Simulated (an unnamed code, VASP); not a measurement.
# CuF2 (CuF2 monolayer): VASP beside the unnamed code, part 3 of 3

Aim: how closely do two programs agree when they are given the same cell, functional and k mesh? The cell is taken from a series of runs on this material, whose earlier steps may have relaxed, scaled, displaced or heated it; both programs get it as it stands.

VASP 6.6.1 and the unnamed code.

So far: The structure; the unnamed code: single point, r2SCAN, DFT+U, pair 1; VASP: single point, r2SCAN, DFT+U, pair 1; Comparison; Further runs.

**6. The unnamed code: single point, r2SCAN, DFT+U, pair 2**

Level of this step: the unnamed code beside VASP: Kohn-Sham DFT, plane waves, r2SCAN, DFT+U (unnamed code).

A single point takes one fixed geometry, so differences don't come from the geometry; what else differs is listed under the comparison.

The cell is taken from a series of runs on this material, whose earlier steps may have relaxed, scaled, displaced or heated it; both programs get it as it stands.

input.yaml

```yaml
crystal:
  lattice:
    - [3.50883012, 0.0, 0.0]
    - [0.0, 7.465596, 0.0]
    - [0.0, 0.0, 15.0]
  atoms:
    - { symbol: Cu, position: [0.0, 0.0, 0.5], spin: 1.0 }
    - { symbol: Cu, position: [0.0, 0.5, 0.5], spin: -1.0 }
    - { symbol: F, position: [0.5, 0.0, 0.5] }
    - { symbol: F, position: [0.5, 0.5, 0.5] }
    - { symbol: F, position: [0.0, 0.25, 0.5] }
    - { symbol: F, position: [0.0, 0.75, 0.5] }
magnetization:
  spin_polarized: true
kpoints:
  mp_grid: { grid: [7, 4, 1] }
hamiltonian:
  xc: r2scan
  hubbard:
    sites:
      - { species: Cu, l: d, u_eff: 3.9 }
      - { site: 0, l: d, u_eff: 3.9, starting_ns: [{ spin: up, occupation_matrix: cu1_major }, { spin: down, occupation_matrix: cu1_minor }] }
      - { site: 1, l: d, u_eff: 3.9, starting_ns: [{ spin: up, occupation_matrix: cu1_minor }, { spin: down, occupation_matrix: cu1_major }] }
    projectors: ortho-atomic
    occupation_matrices:
      cu1_major:
        matrix:
          - [0.98, 0.0, 0.0, 0.003, 0.0]
          - [0.0, 0.994, 0.0, 0.0, 0.0]
          - [0.0, 0.0, 0.994, 0.0, 0.0]
          - [0.003, 0.0, 0.0, 0.989, 0.0]
          - [0.0, 0.0, 0.0, 0.0, 0.993]
      cu1_minor:
        matrix:
          - [0.976, 0.0, 0.0, 0.034, 0.0]
          - [0.0, 0.995, 0.0, 0.0, 0.0]
          - [0.0, 0.0, 0.996, 0.0, 0.0]
          - [0.034, 0.0, 0.0, 0.215, 0.0]
          - [0.0, 0.0, 0.0, 0.0, 0.993]
scf:
  occupations: { method: fermi_dirac, width: 0.03 }
output:
  eigenvalues: true
```

On the command line:

```bash
$ dft run input.yaml --threads 4 --pin off --max-ram 8192MiB --backend cpu --events-out ev --progress --plain --runs-dir out
```

Numbers of over 12 decimals in the logs are rounded to 6 here.

The program printed:

```text
[...]
Crystal: 6 atoms, lattice volume = 392.933 Å³
Basis set: ecut = 500 eV, 10005 PW (Γ), exchange–correlation on 108×240×480 points (64 copies of the dense FFT grid, shifted against one another)
Bands: 41, of which v1, the nominal top of the filled ones, is band 33 counted from 1 (32 counted from 0)
Symmetry: 8 space group operations
[...]
k-points: 12 of 28
[...]
k-point 1 ↑: bands = [... 29 lower, -6.8130, -6.5432, -6.1685, -6.1501, -2.2725, 0.7078, 1.9729, 2.3586, ... 4 higher]
  k-point 2 ↑: bands = [... 29 lower, -6.5948, -6.3859, -6.3508, -6.3428, -2.2504, 1.3551, 1.4178, 2.3612, ... 4 higher]
  k-point 11 ↓: bands = [... 29 lower, -6.2589, -6.2172, -5.8800, -5.0760, -0.9138, 3.6811, 3.7222, 3.7417, ... 4 higher]
Occupation matrices written to <dir>
[key lines of the parts left out:]
SCF converged after 17 iterations
Magnetization: 0.0000 μB (33.0000 up, 33.0000 down)
Free energy (F): -16498.146271 eV
Fermi energy:    -3.686752 eV
```

Wall time 16 s (4 threads of Arm Neoverse V2, shared host); peak memory 1.8 GiB.

**7. VASP: single point, r2SCAN, DFT+U, pair 2**

The same cell, functional, mesh and smearing now go to VASP, with its own data sets.

INCAR

```
SYSTEM = CuF2
PREC = Accurate
ENCUT = 580
EDIFF = 1E-06
NELM = 200
ISMEAR = -1
SIGMA = 0.03
LREAL = .FALSE.
ALGO = Normal
METAGGA = R2SCAN
LASPH = .TRUE.
NBANDS = 34
ISPIN = 2
MAGMOM = 0.78 -0.78 0.07 -0.07 -0 0
LDAU = .TRUE.
LDAUTYPE = 2
LDAUL = 2 -1
LDAUU = 3.9 0
LDAUJ = 0 0
LDAUPRINT = 1
LMAXMIX = 4
LORBIT = 11
LWAVE = .FALSE.
LCHARG = .FALSE.
ISIF = 2
GGA_COMPAT = .FALSE.
LMIXTAU = .TRUE.
KPAR = 2
```

POSCAR

```
CuF2
1.0
    3.5088301200      0.0000000000      0.0000000000
    0.0000000000      7.4655960000      0.0000000000
    0.0000000000      0.0000000000     15.0000000000
Cu F
2 4
Direct
    0.0000000000      0.0000000000      0.5000000000
    0.0000000000      0.5000000000      0.5000000000
    0.5000000000      0.0000000000      0.5000000000
    0.5000000000      0.5000000000      0.5000000000
    0.0000000000      0.2500000000      0.5000000000
    0.0000000000      0.7500000000      0.5000000000
```

KPOINTS

```
Automatic mesh
0
Gamma
7 4 1
0 0 0
```

PAW data sets: Cu and F (PBE family, release 64).

On the command line:

```bash
$ mpirun -np 2 vasp_std
```

The program printed:

```text
[banner, memory and clock lines left out]
running    2 mpi-ranks, on    1 nodes
[...]
[... a notice as in an earlier step ...]

 LDA part: xc-table for (None), standard interpolation
 POSCAR, INCAR and KPOINTS ok, starting setup
[...]
entering main loop
       N       E                     dE             d eps       ncg     rms          rms(c)
DAV:   1     0.571292244727E+03    0.57129E+03   -0.20524E+04  1632   0.133E+03
DAV:   2     0.640579534162E+02   -0.50723E+03   -0.44965E+03  2050   0.332E+02
DAV:   3    -0.527276759764E+02   -0.11679E+03   -0.11355E+03  2176   0.189E+02
DAV:   4    -0.582342607483E+02   -0.55066E+01   -0.54885E+01  2126   0.526E+01
[...]
DAV:  38    -0.419217924388E+02   -0.99541E-05   -0.48784E-06  1440   0.235E-02    0.682E-04
DAV:  39    -0.419217976515E+02   -0.52127E-05   -0.40318E-06  1440   0.213E-02    0.385E-04
DAV:  40    -0.419217978755E+02   -0.22397E-06   -0.27918E-06  1440   0.179E-02
   1 F= -.41921798E+02 E0= -.41921798E+02  d E =-.219321E-10  mag=    -0.0000
```

From OUTCAR (step 7):

```text
  Total       13.2728075      1.3149891     -0.1939880     -0.0000000      0.0000000      0.0000000
  in kB       54.1196890      5.3618500     -0.7909835     -0.0000000      0.0000000      0.0000000
  external PRESSURE =      19.5635185 kB  Pullay stress =       0.0000000 kB

 POSITION                                       TOTAL-FORCE (eV/Angst)
 -----------------------------------------------------------------------------------
      0.00000      0.00000      7.50000         0.000000     -0.000000      0.000000
      0.00000      3.73280      7.50000         0.000000      0.000000      0.000000
      1.75442      0.00000      7.50000        -0.000000     -0.000000      0.000000
      1.75442      3.73280      7.50000        -0.000000     -0.000000      0.000000
      0.00000      1.86640      7.50000         0.000000     -0.000000     -0.000000
      0.00000      5.59920      7.50000         0.000000     -0.000000     -0.000000
 -----------------------------------------------------------------------------------
    total drift:                                0.000000      0.000000      0.000000

  FREE ENERGIE OF THE ION-ELECTRON SYSTEM (eV)
  ---------------------------------------------------
  free  energy   TOTEN  =       -41.9217978755 eV

  energy  without entropy=      -41.9217978755  energy(sigma->0) =      -41.92179788

 magnetization (x)
# of ion       s       p       d       tot
------------------------------------------
    1        0.000   0.001   0.816   0.818
    2       -0.000  -0.001  -0.816  -0.818
    3        0.006   0.056   0.000   0.062
    4       -0.006  -0.056   0.000  -0.062
    5        0.000   0.000   0.000   0.000
    6        0.000   0.000   0.000   0.000
--------------------------------------------------
tot          0.000   0.000   0.000   0.000

[... 1 part as in an earlier step ...]

[... 2 further parts left out ...]
[key lines of the parts left out:]
E-fermi :  -5.2847
```

**8. Side by side**

What differs besides the data sets and the points named for the pairs above, as far as they apply: the data sets hold 66 valence electrons in the unnamed code (on its default PAW (the set named soft_2) files) and 50 in VASP. Total energies have different zeros and are not compared.

Both answers:

| quantity | unnamed code | VASP | difference |
| --- | --- | --- | --- |
| gap on the k mesh (eV) | 2.781 | 3.124 | -0.343 |
| moment on Cu1 (μB) | 0.78 | 0.82 | -0.04 |
| moment on Cu2 (μB) | -0.78 | -0.82 | +0.04 |
| moment on F3 (μB) | 0.07 | 0.06 | +0.01 |
| moment on F4 (μB) | -0.07 | -0.06 | -0.01 |

A gap on the mesh is an upper bound, since the band edges may lie between its points. Where the cell holds vacuum, a pressure given here is an average over it and none of the material.

**9. Results**

```
difference in gap on the k mesh (single point, r2SCAN, DFT+U, pair 1) : -0.43 eV
difference in gap on the k mesh (single point, r2SCAN, DFT+U, pair 2) : -0.34 eV
```

**Reading.** The difference in gap on the k mesh is -0.43 eV (single point, r2SCAN, DFT+U, pair 1). The data sets hold unlike numbers of valence electrons (66 in the unnamed code and 50 in VASP), so part of the differences may come from the potentials. Single point, r2SCAN, DFT+U, pair 1, VASP with the data sets Cu_sv_GW and F and a cutoff of 670 eV: the difference in gap on the k mesh goes from -0.43 to -0.66 eV. What causes the difference of the single point, r2SCAN, DFT+U, pair 2 pair stays open here. Pairs 1 and 2 hold one cell, so they aren't independent. How closely two codes agree says nothing of how well the functional describes the real material.

[Lines on the potential files, build, host, timing and source positions are cut from VASP's logs without a mark.]

[Logs are printed without paths, hosts, clocks, repeated set-up lines and the standing remarks that a program may print on its own settings, such as how far it seeks lower states.]

[Hosts, paths, dates, database ids (printed as entryN), source tags and the programs' standing remarks are cut or masked in the printed files.]

[VASP runs that did not converge can be left out without a line of their own.]
